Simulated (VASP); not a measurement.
# ZnAg3 (I4/mmm) in VASP: single point with PBEsol

Aim: the single point of ZnAg3 with PBEsol.

Everything below comes from runs of VASP 6.6.1. Logs are shortened: lines on timing, memory, paths and dates and some standing lists are left out, and cuts for length are marked.

**1. The cell of the first run**

It takes space group I4/mmm (No. 139, tetragonal). Conventional cell: a = 3.982 Å, b = 3.982 Å, c = 8.059 Å, α = 90.00°, β = 90.00°, γ = 90.00°. Within 3.7 Å of Zn (site symmetry 4/mmm) lie 12 Ag at 2.82 to 2.83 Å. Within 3.7 Å of Ag (site symmetry -4m2) lie 8 Ag at 2.82 to 2.83 Å and 4 Zn at 2.83 Å. Ag (site symmetry 4/mmm) has 4 Zn at 2.82 Å and 8 Ag at 2.83 Å within 3.7 Å.

**2. Single point, PBEsol**

INCAR

```
SYSTEM = ZnAg3
ALGO = Fast ; EDIFF = 1E-6
ENCUT = 520 ; GGA = PS
ISIF = 2 ; ISMEAR = 0
LASPH = .True. ; LCHARG = .False.
LREAL = .False. ; LWAVE = .False.
NBANDS = 30 ; NELM = 60
PREC = Accurate ; SIGMA = 0.1
```

KPOINTS

```
k-points
0
Gamma
  14 14 14
  0 0 0
```

POSCAR

```
ZnAg3
1.0
   -1.9911551471      1.9911551471      4.0295696831
    1.9911551471     -1.9911551471      4.0295696831
    1.9911551471      1.9911551471     -4.0295696831
Zn Ag
1 3
Direct
    0.0000000000      0.0000000000      0.0000000000
    0.7500000000      0.2500000000      0.5000000000
    0.2500000000      0.7500000000      0.5000000000
    0.5000000000      0.5000000000      0.0000000000
```

Potentials or basis: VASP PAW PBE potentials, release 64 (Zn, Ag).

On the command line:

```bash
> cat potpaw_PBE.64/Zn/POTCAR potpaw_PBE.64/Ag/POTCAR > POTCAR
> mpirun -np 1 vasp_std > vasp.out
```

OUTCAR:

```text
SYSTEM = ZnAg3
   EDIFF = 1E-6
   ENCUT = 520
   GGA = PS
   ISIF = 2
   ISMEAR = 0
   LASPH = .True.
   LREAL = .False.
   NELM = 60
   PREC = Accurate

 ion  position               nearest neighbor table
   1  0.000  0.000  0.000-   4 2.82   4 2.82   4 2.82   4 2.82   3 2.83   2 2.83   3 2.83   3 2.83
                             2 2.83   2 2.83   3 2.83   2 2.83
   2  0.750  0.250  0.500-   3 2.82   3 2.82   3 2.82   3 2.82   4 2.83   1 2.83   4 2.83   1 2.83
                             4 2.83   4 2.83   1 2.83   1 2.83
   3  0.250  0.750  0.500-   2 2.82   2 2.82   2 2.82   2 2.82   4 2.83   1 2.83   4 2.83   4 2.83
                             1 2.83   1 2.83   4 2.83   1 2.83
   4  0.500  0.500  0.000-   1 2.82   1 2.82   1 2.82   1 2.82   3 2.83   2 2.83   3 2.83   2 2.83
                             3 2.83   3 2.83   2 2.83   2 2.83

  LATTYP: Found a body centered tetragonal cell.
 ALAT       =     3.9823102942
 C/A-ratio  =     2.0237346592

  Lattice vectors:

 A1 = (  -1.9911551471,   1.9911551471,   4.0295696831)
 A2 = (   1.9911551471,  -1.9911551471,   4.0295696831)
 A3 = (   1.9911551471,   1.9911551471,  -4.0295696831)

Analysis of symmetry for initial positions (statically):
=====================================================================
 Subroutine PRICEL returns:
 Original cell was already a primitive cell.

 Routine SETGRP: Setting up the symmetry group for a
 body centered tetragonal supercell.

 Subroutine GETGRP returns: Found 16 space group operations
 (whereof 16 operations were pure point group operations)
 out of a pool of 16 trial point group operations.

The static configuration has the point symmetry D_4h.

Analysis of symmetry for dynamics (positions and initial velocities):
=====================================================================
 Subroutine PRICEL returns:
 Original cell was already a primitive cell.

 Routine SETGRP: Setting up the symmetry group for a
 body centered tetragonal supercell.

 Subroutine GETGRP returns: Found 16 space group operations
 (whereof 16 operations were pure point group operations)
 out of a pool of 16 trial point group operations.

The dynamic configuration has the point symmetry D_4h.

 Subroutine INISYM returns: Found 16 space group operations
 (whereof 16 operations are pure point group operations),
 and found     1 'primitive' translations

----------------------------------------------------------------------------------------

                                     Primitive cell

  volume of cell :      63.9041

  direct lattice vectors                    reciprocal lattice vectors
    -1.991155147  1.991155147  4.029569683     0.000000000  0.251110518  0.124082728
     1.991155147 -1.991155147  4.029569683     0.251110518  0.000000000  0.124082728
     1.991155147  1.991155147 -4.029569683     0.251110518  0.251110518  0.000000000

  length of vectors
     4.915976960  4.915976960  4.915976960     0.280094655  0.280094655  0.355123900

  position of ions in fractional coordinates (direct lattice)
     0.000000000  0.000000000  0.000000000
     0.750000000  0.250000000  0.500000000
     0.250000000  0.750000000  0.500000000
     0.500000000  0.500000000  0.000000000

  ion indices of the primitive-cell ions
   primitive index   ion index
                 1           1
                 2           2
                 3           3
                 4           4

----------------------------------------------------------------------------------------

 KPOINTS: k-points

Automatic generation of k-mesh.
 Grid dimensions read from file:
 generate k-points for:   14   14   14

 Generating k-lattice:

  Cartesian coordinates                     Fractional coordinates (reciprocal lattice)
     0.000000000  0.017936466  0.008863052     0.071428571 -0.000000000  0.000000000
     0.017936466  0.000000000  0.008863052    -0.000000000  0.071428571  0.000000000
     0.017936466  0.017936466  0.000000000     0.000000000  0.000000000  0.071428571

  Length of vectors
     0.020006761  0.020006761  0.025365993

  Shift w.r.t. Gamma in fractional coordinates (k-lattice)
     0.000000000  0.000000000  0.000000000

 Subroutine IBZKPT returns following result:
 ===========================================

 Found    244 irreducible k-points:

 Following reciprocal coordinates:
            Coordinates               Weight
  0.000000  0.000000  0.000000      1.000000
  0.071429  0.000000 -0.000000      8.000000
  0.142857  0.000000 -0.000000      8.000000
  0.214286  0.000000 -0.000000      8.000000
  0.285714  0.000000 -0.000000      8.000000
  0.357143  0.000000 -0.000000      8.000000
[... 16 lines left out ...]
  0.214286  0.142857 -0.000000     16.000000
  0.285714  0.142857 -0.000000     16.000000
 [... further k-points ...]
   k-points           NKPTS =    244   k-points in BZ     NKDIM =    244   number of bands    NBANDS=     30
   number of dos      NEDOS =    301   number of ions     NIONS =      4
   total plane-waves  NPLWV =  64000
   dimension x,y,z NGX =    40 NGY =   40 NGZ =   40
   dimension x,y,z NGXF=    80 NGYF=   80 NGZF=   80
   ions per type =               1   3
   NGX,Y,Z   is equivalent  to a cutoff of  13.53, 13.53, 13.53 a.u.
   NGXF,Y,Z  is equivalent  to a cutoff of  27.05, 27.05, 27.05 a.u.
 SYSTEM =  ZnAg3
   PREC   = accura    normal or accurate (medium, high low for compatibility)
   ISTART =      0    job   : 0-new  1-cont  2-samecut
   ICHARG =      2    charge: 1-file 2-atom 10-const
   ISPIN  =      1    spin polarized calculation?
   LNONCOLLINEAR =      F non collinear calculations
   LSORBIT =      F    spin-orbit coupling
   LASPH  =      T    aspherical Exc in radial PAW
   ENCUT  =  520.0 eV  38.22 Ry    6.18 a.u.   9.14  9.14  9.14*2*pi/ulx,y,z
   NELM   =     60;   NELMIN=  2; NELMDL= -5     # of ELM steps
   EDIFF  = 0.1E-05   stopping-criterion for ELM
   LREAL  =      F    real-space projection
   EDIFFG = 0.1E-04   stopping-criterion for IOM
   NSW    =      0    number of steps for IOM
   IBRION =     -1    ionic relax: 0-MD 1-quasi-New 2-CG
   NFREE  =      0    steps in history (QN), initial steepest desc. (CG)
   ISIF   =      2    stress and relaxation
   ISYM   =      2    0-nonsym 1-usesym 2-fastsym
   POTIM  = 0.5000    time-step for ionic-motion
   TEBEG  =    0.0;   TEEND  =   0.0 temperature during run
   PSTRESS=    0.0 pullay stress
   NELECT =      45.0000    total number of electrons
   NUPDOWN=      -1.0000    fix difference up-down
   EMIN   =  10.00;   EMAX   =-10.00  energy-range for DOS
   EFERMI =   0.00;   METHOD = LEGACY
   ISMEAR =     0;   SIGMA  =   0.10  broadening in eV -4-tet -1-fermi 0-gaus
   EFERMI_NEDOS =   21; number of points for ismear=-14 and -15
   IALGO  =     68    algorithm
   IMIX   =      4    mixing-type and parameters
     AMIX     =   0.40;   BMIX     =  1.00
     AMIX_MAG =   1.60;   BMIX_MAG =  1.00
  volume/ion in A,a.u.               =      15.98       107.81
  Fermi-wavevector in a.u.,A,eV,Ry     =   1.456474  2.752337 28.862260  2.121316
  Thomas-Fermi vector in A             =   2.573388
   LORBIT       =      0    0 simple, 1 ext, 2 COOP (PROOUT), +10 PAW based schemes
   GGA     = PS    functional components
   LHFCALC =     F    Hartree Fock is set to
   AEXX    =    0.0000 exact exchange contribution
   IVDW    =     0    specifies the selected vdW correction
   LEPSILON=     F    determine dielectric tensor
   LRPA    =     F    only Hartree local field effects (RPA)
 non-spin polarized calculation
 RMM-DIIS sequential band-by-band and
 Gauss-broadening in eV      SIGMA  =   0.10
  energy-cutoff  :      520.00
  volume of cell :       63.90
 maximum number of plane-waves:      1759
 NGX is ok and might be reduce to    40
   NGX = 19   NGY = 19   NGZ = 19

 number of electron      45.0000012 magnetization

 Free energy of the ion-electron system (eV)
  ---------------------------------------------------
  ext. energy  EPLUGINS =         0.00000000
  ---------------------------------------------------
  free energy    TOTEN  =       -11.65918909 eV

  energy without entropy =      -11.65374349  energy(sigma->0) =      -11.65646629

 E-fermi :   7.6121     XC(G=0): -12.4769

 val. band max:        7.6055142816   @ k =   0.3571   0.2857  -0.0000
 cond. band min:       7.6149554029   @ k =  -0.2857  -0.2857   0.0714
 fundamental gap:      0.0094411213
 Fermi energy:         7.6120558547

 k-point     1 :       0.0000    0.0000    0.0000
  band No.  band energies     occupation
      1      -1.3019      2.00000
      2       0.0145      2.00000
      3       0.0533      2.00000
      4       0.1794      2.00000
      5       0.3283      2.00000
      6       0.3283      2.00000
[... 22 lines left out ...]
     29      14.5284      0.00000
     30      15.1023      0.00000

 k-point     2 :       0.0714    0.0000   -0.0000
  band No.  band energies     occupation
      1      -1.2344      2.00000
      2       0.0320      2.00000
      3       0.0669      2.00000
      4       0.1856      2.00000
      5       0.3228      2.00000
      6       0.3249      2.00000
[... 22 lines left out ...]
     29      14.8765      0.00000
     30      15.3170      0.00000

 k-point     3 :       0.1429    0.0000   -0.0000
  band No.  band energies     occupation
      1      -1.0356      2.00000
      2       0.0800      2.00000
      3       0.1055      2.00000
      4       0.2028      2.00000
      5       0.3100      2.00000
      6       0.3158      2.00000
[... 22 lines left out ...]
     29      15.4044      0.00000
     30      15.8920      0.00000

 k-point     4 :       0.2143    0.0000   -0.0000
  band No.  band energies     occupation
      1      -0.7172      2.00000
      2       0.1436      2.00000
      3       0.1625      2.00000
      4       0.2288      2.00000
      5       0.3019      2.00000
      6       0.3041      2.00000
[... 616 lines left out ...]
     29      15.6357      0.00000
     30      16.0101      0.00000

 k-point    23 :       0.2143    0.1429   -0.0000
  band No.  band energies     occupation
      1      -0.3737      2.00000
      2       0.1604      2.00000
      3       0.1857      2.00000
      4       0.2518      2.00000
      5       0.2839      2.00000
      6       0.2967      2.00000
[... 22 lines left out ...]
     29      15.8984      0.00000
     30      16.9982      0.00000

 k-point    24 :       0.2857    0.1429   -0.0000
  band No.  band energies     occupation
      1      -0.0458      2.00000
      2       0.1895      2.00000
      3       0.2170      2.00000
      4       0.2823      2.00000
      5       0.3100      2.00000
      6       0.3631      2.00000
[... 22 lines left out ...]
     29      16.7931      0.00000
     30      18.1913      0.00000

 [... further k-points ...]
[... 5 lines left out ...]
  --------------------------------------------------------------------------------------
  -------------------------------------------------------------------------------------
  Total       -0.0311957     -0.0311957     -0.0217718      0.0000000     -0.0000000      0.0000000
  in kB       -0.7821256     -0.7821256     -0.5458541      0.0000000     -0.0000000      0.0000000
  external PRESSURE =      -0.7033685 kB  Pullay stress =       0.0000000 kB

 VOLUME and BASIS-vectors are now :
 -----------------------------------------------------------------------------
  energy-cutoff  :      520.00
  volume of cell :       63.90
      direct lattice vectors                 reciprocal lattice vectors
    -1.991155147  1.991155147  4.029569683     0.000000000  0.251110518  0.124082728
     1.991155147 -1.991155147  4.029569683     0.251110518  0.000000000  0.124082728
     1.991155147  1.991155147 -4.029569683     0.251110518  0.251110518  0.000000000

 POSITION                                       TOTAL-FORCE (eV/Angst)
 -----------------------------------------------------------------------------------
      0.00000      0.00000      0.00000         0.000000      0.000000     -0.000000
     -0.00000      1.99116      2.01478        -0.000000      0.000000     -0.000000
      1.99116     -0.00000      2.01478         0.000000     -0.000000      0.000000
      0.00000      0.00000      4.02957         0.000000      0.000000     -0.000000
 -----------------------------------------------------------------------------------
    total drift:                               -0.000000     -0.000000      0.000000

  FREE ENERGIE OF THE ION-ELECTRON SYSTEM (eV)
  ---------------------------------------------------
  free  energy   TOTEN  =       -11.6591890927 eV

  energy  without entropy=      -11.6537434851  energy(sigma->0) =      -11.65646629
```

Wall time 13 min (1 thread of AMD EPYC 7R13 (Zen 3), shared host); peak memory 0.52 GiB.

What came out:

```yaml
Free_energy: -11.6592 eV
Pressure: -0.1 GPa
Band_gap_on_the_k_mesh: zero (an odd number of electrons rules out a gap without spin polarisation)
```

Levels at points of the mesh, in eV from the Fermi level:
```
           k point  band 20  band 21  band 22  band 23  band 24  band 25  band 26  band 27
(0.00, 0.00, 0.00)    -3.53    -2.89     0.53     4.28     4.61     4.61     5.25     5.25
(0.50, 0.00, 0.00)    -3.81    -3.38    -2.78     0.91     1.76     5.73     6.12     6.19
(0.50, 0.50, 0.00)    -3.27    -2.08    -1.52    -1.14    -0.92     2.00     2.99     7.94
(0.50, 0.50, 0.50)    -3.33    -3.28    -2.89     0.72     0.72     5.16     6.17     8.92
```

Caveat: the PAW data sets were made with another functional, which shifts forces and pressure a little.
